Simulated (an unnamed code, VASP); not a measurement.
# InSe in two plane-wave programs

Aim: how closely do two programs agree when they are given the same cell, functional and k mesh? The structure shown is the end of the unnamed-code relaxation below.

Method: plane waves, with VASP 6.6.1 beside it; PBE with D3(BJ), in the unnamed code.

## (1) The starting structure

It takes space group R3m (No. 160, trigonal). The conventional cell has a = 3.996 Å, b = 3.996 Å, c = 25.097 Å, α = 90.00°, β = 90.00°, γ = 120.00°. In has 3 Se at 2.65 Å and 1 In at 2.79 Å nearest. Nearest to In lie 3 Se at 2.65 Å and 1 In at 2.79 Å. Nearest to Se lie 3 In at 2.65 Å. Nearest to Se lie 3 In at 2.65 Å. Farther neighbours and most contacts between anions are not listed.

## (2) the unnamed code: relaxation, PBE with D3(BJ)

The unnamed code runs on its PAW soft_1 files.

This run makes the geometry at which the two programs are then compared.

input.yaml

```yaml
crystal:
  lattice:
    - [3.99644388, 0.0, 0.0]
    - [-1.99822194, 3.4610219249, 0.0]
    - [0.0, 0.0, 25.05283549]
  atoms:
    - { symbol: In, position: [0.0, 0.0, 0.9999656] }
    - { symbol: In, position: [0.0, 0.0, 0.8878102] }
    - { symbol: In, position: [0.6666667, 0.3333333, 0.333299] }
    - { symbol: In, position: [0.6666667, 0.3333333, 0.2211436] }
    - { symbol: In, position: [0.3333333, 0.6666667, 0.6666323] }
    - { symbol: In, position: [0.3333333, 0.6666667, 0.5544769] }
    - { symbol: Se, position: [0.0, 0.0, 0.3848649] }
    - { symbol: Se, position: [0.0, 0.0, 0.1696593] }
    - { symbol: Se, position: [0.6666667, 0.3333333, 0.7181982] }
    - { symbol: Se, position: [0.6666667, 0.3333333, 0.5029926] }
    - { symbol: Se, position: [0.3333333, 0.6666667, 0.0515315] }
    - { symbol: Se, position: [0.3333333, 0.6666667, 0.8363259] }
kpoints:
  mp_grid: { grid: [8, 8, 2] }
scf:
  occupations: { method: fermi_dirac, width: 0.02 }
hamiltonian:
  xc: pbe
  pseudopotentials: { kind: paw, paw: { folder: soft_1 } }
  dispersion: d3bj
basis:
  ecutwfc: 600
output:
  forces: true
  stress: true
relax:
  f_tol: 0.005
  max_steps: 70
  cell: { stress_tol: 0.02, p_target: 0, fix: [a, b, alpha, beta, gamma] }
```

Run with:

```bash
dft run input.yaml --threads 4 --pin off --max-ram 10240MiB --backend cpu --events-out ev --progress --plain --runs-dir out
```

Numbers of over 12 decimals in the logs are rounded to 6 here.

Log:

```text
Warning: the atoms were moved onto the symmetric positions of the space group found under crystal.symmetry.tolerance 1.0e-5 (fractional; no operation is sought that the atoms, as they stand in a round, miss by more than twice it, and no atom is moved by as much as it), and the run uses the moved positions. Before a round's move an operation carried an atom to 1.69e-6 Å from where it should land, the largest such dist [...]
Engine: dft, aarch64-unknown-linux-gnu
Pseudopotentials: kind: paw
Pseudopotential: In, paw, valence charge 13, recommended cutoff 420 eV (normal), soft_1/In.paw
Pseudopotential: Se, paw, valence charge 16, recommended cutoff 420 eV (normal), soft_1/Se.paw
Functional definition: PBE
  parameter kappa = 0.804
  parameter beta = 0.066725
  exchange = pbe_x(kappa = kappa, mu = beta*pi^2/3)
  correlation = pbe_c(beta = beta)
Crystal: 12 atoms, lattice volume = 346.525 Å³
Basis set: ecut = 600 eV, 11399 PW (Γ), exchange–correlation on 64×64×432 points (8 copies of the dense FFT grid, shifted against one another)
Bands: 105, of which v1, the nominal top of the filled ones, is band 87 counted from 1 (86 counted from 0)
Symmetry: 18 space group operations
Space group: R3m (ITA 160), of the structure as read, at distance tolerance 7.0e-5 Å
k-points: 20 of 128 (time reversal used)
Non-local potential: In, projectors of the file, l = 0: 2, l = 1: 2, l = 2: 2, l = 3: 1
Non-local potential: Se, projectors of the file, l = 0: 2, l = 1: 2, l = 2: 3, l = 3: 1
PAW form: soft (Blöchl's): semilocal exchange-correlation on the pseudo side does not see the compensation charge
PAW one-centre angular grid: In, 590 points (default); XC on 64 Gauss nodes
PAW one-centre angular grid: Se, 590 points (default); XC on 64 Gauss nodes
Initial density: superposition of atomic densities (chi_scale 0.1, normalization cell, long waves kept (reshape's long-wave potential 0.69 eV rms))
Initial wavefunctions: pseudopotential atomic-orbital guess
[...]
SCF 3 converged in 10 iterations: F = -66411.708776 eV  dr2 = 1.91e-11
relax step   3: F+E_penalty+E_count = -66411.70877634 eV  Δ(F+E_penalty+E_count) = -7.132e-3 eV  max|allowed force component| = 8.104e-3 eV/Å  Δτ_max = 0.0091 Å  P = +0.524 GPa  Ω = 346.584 Å³  energy of the carried Pulay correction = -7.110e-7 eV  fix = [a, b, alpha, beta, gamma]  reactions: a +0.790, b +0.790 GPa  (10 SCF iters, accepted)
[...]
relax step   4: F+E_penalty+E_count = -66411.70881700 eV  Δ(F+E_penalty+E_count) = -4.066e-5 eV  max|allowed force component| = 6.050e-3 eV/Å  Δτ_max = 0.0007 Å  P = +0.527 GPa  Ω = 346.627 Å³  energy of the carried Pulay correction = -1.234e-6 eV  fix = [a, b, alpha, beta, gamma]  reactions: a +0.789, b +0.789 GPa  (5 SCF iters, dr2 threshold 4.10e-9 eV, accepted)
[...]
relax step   5: F+E_penalty+E_count = -66411.70893387 eV  Δ(F+E_penalty+E_count) = -1.169e-4 eV  max|allowed force component| = 4.894e-4 eV/Å  Δτ_max = 0.0045 Å  P = +0.519 GPa  Ω = 347.130 Å³  energy of the carried Pulay correction = -7.362e-6 eV  fix = [a, b, alpha, beta, gamma]  reactions: a +0.780, b +0.780 GPa  (8 SCF iters, dr2 threshold 2.29e-9 eV, accepted)
[...]
relax step   6: F+E_penalty+E_count = -66411.70894121 eV  Δ(F+E_penalty+E_count) = -7.344e-6 eV  max|allowed force component| = 4.922e-4 eV/Å  Δτ_max = 0.0000 Å  P = +0.519 GPa  Ω = 347.130 Å³  fix = [a, b, alpha, beta, gamma]  reactions: a +0.780, b +0.780 GPa  stress off target by 3.20e-3 GPa on what of the cell is left free  SCF on the basis re-selected at this cell (its energy is not comparable with the rows above)  (5 SCF iters)
basis re-selected at this cell: Δ(F+E_penalty+E_count) = -7.344e-6 eV, ΔP = +0.000 GPa vs the last step (what re-selecting the basis moved, of the pressure what is left beyond the Pulay correction that the steps carried, after the strain that the cell walked since its last selection, with what the two solves' SCF thresholds leave and, on support functions, any second-order correction that the steps lacked; it is no m [...]
SCF converged after 5 iterations
Free energy (F): -66411.708941 eV
Harris-Foulkes:  -66411.708941 eV  (|F-HF|=4.37e-11)
Internal energy: -66411.708941 eV  (E = F + TS)
E sigma→0 (E₀):  -66411.708941 eV
Entropy (-TS):   -0.000000 eV (-0.000 meV/atom)
Fermi energy:    7.482309 eV
--- Per-component energies (eV) ---
  E_band       = -2738.279554
  E_kinetic    = 1975.437757
  E_local      = -24501.914386  (includes V_loc(G=0)·N_el)
  E_nonlocal   = -163.211127
  E_hartree    = 11912.056932
  E_xc         = -1367.529729
  E_vxc        = -1077.457533  (∫ρ·V_xc dr)
  E_paw        = -38038.140395  (= ΣΔE_a)
  E_vpaw       = -2795.247846  (= ΣTr[D̂ρ^β])
  E_aug_tail   = -0.000412  (compensation charges beyond the density's cutoff)
  E_ewald      = -16224.763512
  E_disp       = -3.644070  (pairwise vdW)
  E_smearing   = -0.000000  (= −TS)
  E_closure    = 0.000000  (closes the sum)
  Σ components = -66411.708941   (vs F -66411.708941, Δ=0.00e0)
--- Forces (eV/Å), atoms counted from 1 ---
  atom   1  In    -0.00000000     0.00000000    -0.00000336
  atom   2  In    -0.00000000     0.00000000     0.00033057
  atom   3  In    -0.00000000    -0.00000000    -0.00000336
  atom   4  In     0.00000000     0.00000000     0.00033057
  atom   5  In     0.00000000     0.00000000    -0.00000336
  atom   6  In     0.00000000     0.00000000     0.00033057
  atom   7  Se     0.00000000     0.00000000    -0.00049220
  atom   8  Se    -0.00000000    -0.00000000     0.00016497
  atom   9  Se     0.00000000    -0.00000000    -0.00049220
  atom  10  Se     0.00000000    -0.00000000     0.00016497
  atom  11  Se    -0.00000000    -0.00000000    -0.00049220
  atom  12  Se    -0.00000000    -0.00000000     0.00016497
  max |Σ_I F_I| component: 4.62e-8 eV/Å
--- Stress (GPa, compression-positive) ---
        0.779537       0.000000       0.000000
        0.000000       0.779537       0.000000
        0.000000       0.000000      -0.003202
  P = ⅓ Tr σ = 0.5186 GPa (5.186 kbar)
--- Relaxed structure (5 steps of the walk, 4 accepted, 1 SCFs on fresh bases) ---
  F+E_penalty+E_count = -66411.70894121 eV   max|allowed force component| = 4.922e-4 eV/Å   (the final SCF, on the basis selected at the relaxed cell)
  cell:  # Å, volume = 347.1299 Å³
    - [3.996444, 0, 0]
    - [-1.998222, 3.461022, 0]
    - [0, 0, 25.096543]
  atoms:
    - { symbol: In, position: [-2.231742693344951e-19, 0, 0.999485] }
    - { symbol: In, position: [2.2036916587984524e-19, 0, 0.888285] }
    - { symbol: In, position: [0.666667, 0.333333, 0.332818] }
    - { symbol: In, position: [0.666667, 0.333333, 0.221619] }
    - { symbol: In, position: [0.333333, 0.666667, 0.666151] }
    - { symbol: In, position: [0.333333, 0.666667, 0.554952] }
    - { symbol: Se, position: [0, 0, 0.384913] }
    - { symbol: Se, position: [0, 0, 0.169617] }
    - { symbol: Se, position: [0.666667, 0.333333, 0.718247] }
    - { symbol: Se, position: [0.666667, 0.333333, 0.502950] }
    - { symbol: Se, position: [0.333333, 0.666667, 0.051580] }
    - { symbol: Se, position: [0.333333, 0.666667, 0.836283] }
```

Together with a second run for the bands (not shown), it took 4 min on 4 threads of Arm Neoverse V2, shared host.

Reading the cycles: dr2 is the Hartree energy of the density residual (eV), the measure of convergence; HF is the Harris–Foulkes estimate of the energy, which meets the free energy F at convergence.

## (3) VASP: single point, PBE with D3(BJ), pair 1

The same cell, functional, mesh and smearing now go to VASP, with its own data sets.

Lines of VASP's logs that name or quote its potential files are left out.

INCAR

```
SYSTEM = InSe
PREC = Accurate
ENCUT = 500
EDIFF = 1E-06
NELM = 120
ISMEAR = -1
SIGMA = 0.02
LREAL = .FALSE.
ALGO = Normal
GGA = PE
IVDW = 12
NBANDS = 70
LORBIT = 11
LWAVE = .FALSE.
LCHARG = .FALSE.
ISIF = 2
LASPH = .TRUE.
GGA_COMPAT = .FALSE.
EFERMI = MIDGAP
KPAR = 2
```

POSCAR

```
InSe
1.0
    3.9964438800      0.0000000000      0.0000000000
   -1.9982219400      3.4610219249      0.0000000000
    0.0000000000      0.0000000000     25.0965434902
In Se
6 6
Direct
    1.0000000000      1.0000000000      0.9994846368
    1.0000000000      1.0000000000      0.8882851842
    0.6666666667      0.3333333333      0.3328179701
    0.6666666667      0.3333333333      0.2216185175
    0.3333333333      0.6666666667      0.6661513034
    0.3333333333      0.6666666667      0.5549518509
    1.0000000000      1.0000000000      0.3849133970
    1.0000000000      1.0000000000      0.1696167821
    0.6666666667      0.3333333333      0.7182467303
    0.6666666667      0.3333333333      0.5029501154
    0.3333333333      0.6666666667      0.0515800636
    0.3333333333      0.6666666667      0.8362834487
```

KPOINTS

```
Automatic mesh
0
Gamma
8 8 2
0 0 0
```

Potentials, in the order of the species: In_d and Se (PBE family, release 64).

Run with:

```bash
mpirun -np 2 vasp_std
```

Log:

```text
[banner, memory and clock lines left out]
running    2 mpi-ranks, on    1 nodes
 distrk:  each k-point on    1 cores,    2 groups
 distr:  one band on    1 cores,    1 groups

 POSCAR found type information on POSCAR InSe
 POSCAR found :  2 types and      12 ions
 LDA part: xc-table for (Slater+PW92), standard interpolation
 POSCAR, INCAR and KPOINTS ok, starting setup
 FFT: planning ... GRIDC
 FFT: planning ... GRID_SOFT
 FFT: planning ... GRID
 WAVECAR not read
 entering main loop
       N       E                     dE             d eps       ncg     rms          rms(c)
DAV:   1     0.123113602087E+04    0.12311E+04   -0.48429E+04  2806   0.177E+03
DAV:   2     0.171741915093E+03   -0.10594E+04   -0.10288E+04  2808   0.486E+02
DAV:   3    -0.267336487223E+02   -0.19848E+03   -0.18964E+03  3240   0.211E+02
DAV:   4    -0.430251866737E+02   -0.16292E+02   -0.16071E+02  3408   0.589E+01
DAV:   5    -0.437077052601E+02   -0.68252E+00   -0.68010E+00  3778   0.118E+01    0.128E+01
DAV:   6    -0.424269513585E+02    0.12808E+01   -0.21264E+00  3756   0.167E+01    0.705E+00
DAV:   7    -0.424104294474E+02    0.16522E-01   -0.16459E+00  4106   0.572E+00    0.198E+00
DAV:   8    -0.423962647730E+02    0.14165E-01   -0.16850E-01  4068   0.334E+00    0.149E+00
DAV:   9    -0.424008679841E+02   -0.46032E-02   -0.36624E-02  3554   0.638E-01    0.460E-01
DAV:  10    -0.424007210672E+02    0.14692E-03   -0.36230E-03  3892   0.559E-01    0.154E-01
DAV:  11    -0.424011717072E+02   -0.45064E-03   -0.16311E-03  3448   0.181E-01    0.415E-02
DAV:  12    -0.424012124720E+02   -0.40765E-04   -0.10017E-04  4634   0.625E-02    0.287E-02
DAV:  13    -0.424012288042E+02   -0.16332E-04   -0.25625E-05  2888   0.189E-02    0.109E-02
DAV:  14    -0.424012301766E+02   -0.13724E-05   -0.10517E-06  2186   0.967E-03    0.314E-03
DAV:  15    -0.424012306915E+02   -0.51486E-06   -0.90845E-07  2040   0.787E-03
   1 F= -.46044273E+02 E0= -.46044273E+02  d E =-.747064E-07
```

Hardware: 2 MPI ranks of Intel Xeon 6975P-C (Granite Rapids), shared host.

OUTCAR, selected parts (step 3):

```text
ion  position               nearest neighbor table
   1  0.000  0.000  0.999-  11 2.65  11 2.65  11 2.65   2 2.79
   2  0.000  0.000  0.888-  12 2.65  12 2.65  12 2.65   1 2.79
   3  0.667  0.333  0.333-   7 2.65   7 2.65   7 2.65   4 2.79
   4  0.667  0.333  0.222-   8 2.65   8 2.65   8 2.65   3 2.79
   5  0.333  0.667  0.666-   9 2.65   9 2.65   9 2.65   6 2.79
   6  0.333  0.667  0.555-  10 2.65  10 2.65  10 2.65   5 2.79
   7  0.000  0.000  0.385-   3 2.65   3 2.65   3 2.65
   8  0.000  0.000  0.170-   4 2.65   4 2.65   4 2.65
   9  0.667  0.333  0.718-   5 2.65   5 2.65   5 2.65
  10  0.667  0.333  0.503-   6 2.65   6 2.65   6 2.65
  11  0.333  0.667  0.052-   1 2.65   1 2.65   1 2.65
  12  0.333  0.667  0.836-   2 2.65   2 2.65   2 2.65

  LATTYP: Found a hexagonal cell.
 ALAT       =     3.9964438800
 C/A-ratio  =     6.2797187309

 Subroutine GETGRP returns: Found  6 space group operations
 (whereof  6 operations were pure point group operations)

The static configuration has the point symmetry C_3v.

 Found     20 irreducible k-points:

   k-points           NKPTS =     20   k-points in BZ     NKDIM =     20   number of bands    NBANDS=     70

   dimension x,y,z NGX =    30 NGY =   30 NGZ =  192
   dimension x,y,z NGXF=    60 NGYF=   60 NGZF=  384

   ENCUT  =  500.0 eV  36.75 Ry    6.06 a.u.   7.29  7.29 45.76*2*pi/ulx,y,z

   NELECT =     114.0000    total number of electrons

 k-points in reciprocal lattice and weights: Automatic mesh
   0.00000000  0.00000000  0.00000000       0.008
   0.12500000  0.00000000  0.00000000       0.047
   0.25000000  0.00000000  0.00000000       0.047
   0.37500000 -0.00000000  0.00000000       0.047
   0.50000000  0.00000000  0.00000000       0.023
   0.12500000  0.12500000  0.00000000       0.047
   0.25000000  0.12500000  0.00000000       0.094
   0.37500000  0.12500000  0.00000000       0.094
   0.25000000  0.25000000  0.00000000       0.047
[...]
0.25000000  0.25000000  0.50000000       0.047
   0.37500000  0.25000000  0.50000000       0.047

 average (electrostatic) potential at core
       1 -97.0731       2 -97.0742       3 -97.0731       4 -97.0742       5 -97.0731
       6 -97.0742       7 -53.9697       8 -53.9729       9 -53.9697      10 -53.9729
      11 -53.9697      12 -53.9729

 E-fermi :   4.4077

 k-point     1 :       0.0000    0.0000    0.0000
  band No.  band energies     occupation
    ...
     53       3.1270      2.00000
     54       3.1270      2.00000
     55       3.1270      2.00000
     56       3.6045      2.00000
     57       3.6045      2.00000
     58       5.1680      0.00000
     59       5.1680      0.00000
     60       6.0306      0.00000
     61       6.3510      0.00000
     62       6.4595      0.00000
    ...

 k-point     2 :       0.1250    0.0000    0.0000
  band No.  band energies     occupation
    ...
     53       2.9532      2.00000
     54       2.9969      2.00000
     55       2.9973      2.00000
     56       3.8089      2.00000
     57       3.8331      2.00000
     58       5.7036      0.00000
     59       5.7924      0.00000
     60       6.2947      0.00000
     61       7.0312      0.00000
     62       7.0484      0.00000
    ...

 k-point     3 :       0.2500    0.0000    0.0000
  band No.  band energies     occupation
    ...
     53       2.5869      2.00000
     54       2.6705      2.00000
     55       3.0951      2.00000
     56       3.4363      2.00000
     57       3.5719      2.00000
     58       6.0056      0.00000
     59       6.2106      0.00000
     60       6.2403      0.00000
     61       6.2452      0.00000
     62       6.5856      0.00000
    ...

 Edisp (eV)   -3.64304

  Total       1.80092     1.80092     0.09341     0.00000     0.00000     0.00000
  in kB       8.31216     8.31216     0.43112     0.00000     0.00000     0.00000
  external pressure =        5.69 kB  Pullay stress =        0.00 kB

  energy-cutoff  :      500.00
  volume of cell :      347.13
      direct lattice vectors                 reciprocal lattice vectors
     3.996443880  0.000000000  0.000000000     0.250222455  0.144466002  0.000000000
    -1.998221940  3.461021925  0.000000000     0.000000000  0.288932004  0.000000000
     0.000000000  0.000000000 25.096543490     0.000000000  0.000000000  0.039846125

 POSITION                                       TOTAL-FORCE (eV/Angst)
 -----------------------------------------------------------------------------------
      0.00000      0.00000     25.08361        -0.000000     -0.000000     -0.015198
      0.00000      0.00000     22.29289        -0.000000      0.000000      0.015389
      1.99822      1.15367      8.35258        -0.000000     -0.000000     -0.015198
      1.99822      1.15367      5.56186         0.000000     -0.000000      0.015389
     -0.00000      2.30735     16.71810         0.000000      0.000000     -0.015198
     -0.00000      2.30735     13.92737         0.000000     -0.000000      0.015389
      0.00000      0.00000      9.66000        -0.000000      0.000000      0.014967
      0.00000      0.00000      4.25679         0.000000     -0.000000     -0.015158
      1.99822      1.15367     18.02551        -0.000000      0.000000      0.014967
      1.99822      1.15367     12.62231         0.000000     -0.000000     -0.015158
     -0.00000      2.30735      1.29448        -0.000000      0.000000      0.014967
     -0.00000      2.30735     20.98782         0.000000     -0.000000     -0.015158
 -----------------------------------------------------------------------------------
    total drift:                               -0.000000      0.000000      0.000683

  FREE ENERGIE OF THE ION-ELECTRON SYSTEM (eV)
  ---------------------------------------------------
  free  energy   TOTEN  =       -46.0442734785 eV

  energy  without entropy=      -46.0442734038  energy(sigma->0) =      -46.04427344

 total charge
# of ion       s       p       d       tot
------------------------------------------
    1        0.859   0.665   9.883  11.407
    2        0.859   0.666   9.883  11.409
    3        0.859   0.665   9.883  11.407
    4        0.859   0.666   9.883  11.409
    5        0.859   0.665   9.883  11.407
    6        0.859   0.666   9.883  11.409
    7        1.475   2.333   0.023   3.831
    8        1.475   2.334   0.024   3.832
    9        1.475   2.333   0.023   3.831
   10        1.475   2.334   0.024   3.832
   11        1.475   2.333   0.023   3.831
   12        1.475   2.334   0.024   3.832
--------------------------------------------------
tot         14.004  17.994  59.441  91.438

[... 3 further parts left out ...]
```

The run ends at a pressure of 0.57 GPa, with forces up to 0.015 eV/Å.

## (4) Side by side

Known differences besides the potentials themselves: the data sets hold 174 valence electrons in the unnamed code (on its PAW soft_1 files) and 114 in VASP; the cutoff is 600 eV in the unnamed code and 500 eV in VASP; the unnamed code's pressure holds a Pulay correction, VASP's none. Total energies have different zeros and are not compared.

Compared:

| quantity | unnamed code | VASP | difference |
| --- | --- | --- | --- |
| pressure (GPa) | 0.52 | 0.57 | -0.05 |
| gap on the k mesh (eV) | 0.476 | 0.464 | +0.012 |

The largest component of a force difference here is 15 meV/Å. A gap on the mesh is an upper bound, since the band edges may lie between its points.

## (5) the unnamed code: relaxation, PBE with D3(BJ)

This run makes the geometry at which the two programs are then compared. The cell compared in this pair holds 359.64 Å³, against 347.13 Å³ for the pair before.

The structure compared here is the end of the unnamed-code relaxation.

input.yaml: that of step 2 with these lines changed.

```diff
@@ -2,5 +2,5 @@
   lattice:
-    - [3.99644388, 0.0, 0.0]
-    - [-1.99822194, 3.4610219249, 0.0]
-    - [0.0, 0.0, 25.05283549]
+    - [4.11754824, 0.0, 0.0]
+    - [-2.05877412, 3.5659013771, 0.0]
+    - [0.0, 0.0, 24.60457402]
   atoms:
```

Run with:

```bash
dft run input.yaml --threads 4 --pin off --max-ram 10240MiB --backend cpu --events-out ev --progress --plain --runs-dir out
```

Log:

```text
[...]
Crystal: 12 atoms, lattice volume = 361.263 Å³
Basis set: ecut = 600 eV, 12057 PW (Γ), exchange–correlation on 72×72×400 points (8 copies of the dense FFT grid, shifted against one another)
Bands: 105, of which v1, the nominal top of the filled ones, is band 87 counted from 1 (86 counted from 0)
Symmetry: 18 space group operations
[...]
- { symbol: In, position: [0.333333, 0.666667, 0.667710] }
    - { symbol: In, position: [0.333333, 0.666667, 0.553430] }
    - { symbol: Se, position: [0, 0, 0.384813] }
    - { symbol: Se, position: [0, 0, 0.169680] }
    - { symbol: Se, position: [0.666667, 0.333333, 0.718147] }
    - { symbol: Se, position: [0.666667, 0.333333, 0.503013] }
    - { symbol: Se, position: [0.333333, 0.666667, 0.051480] }
    - { symbol: Se, position: [0.333333, 0.666667, 0.836347] }
[key lines of the parts left out:]
SCF converged after 5 iterations
Free energy (F): -66411.665314 eV
Fermi energy:    7.016519 eV
P = ⅓ Tr σ = -0.8838 GPa (-8.838 kbar)
```

Together with a second run for the bands (not shown), it took 4.7 min on 4 threads of Arm Neoverse V2, shared host.

[end of part 1 of 2]

[Lines on the potential files, build, host, timing and source positions are cut from VASP's logs without a mark.]

[Logs are printed without paths, hosts, clocks, repeated set-up lines and the standing remarks that a program may print on its own settings, such as how far it seeks lower states.]

[Hosts, paths, dates, database ids (printed as entryN), source tags and the programs' standing remarks are cut or masked in the printed files.]

[VASP runs that did not converge can be left out without a line of their own.]
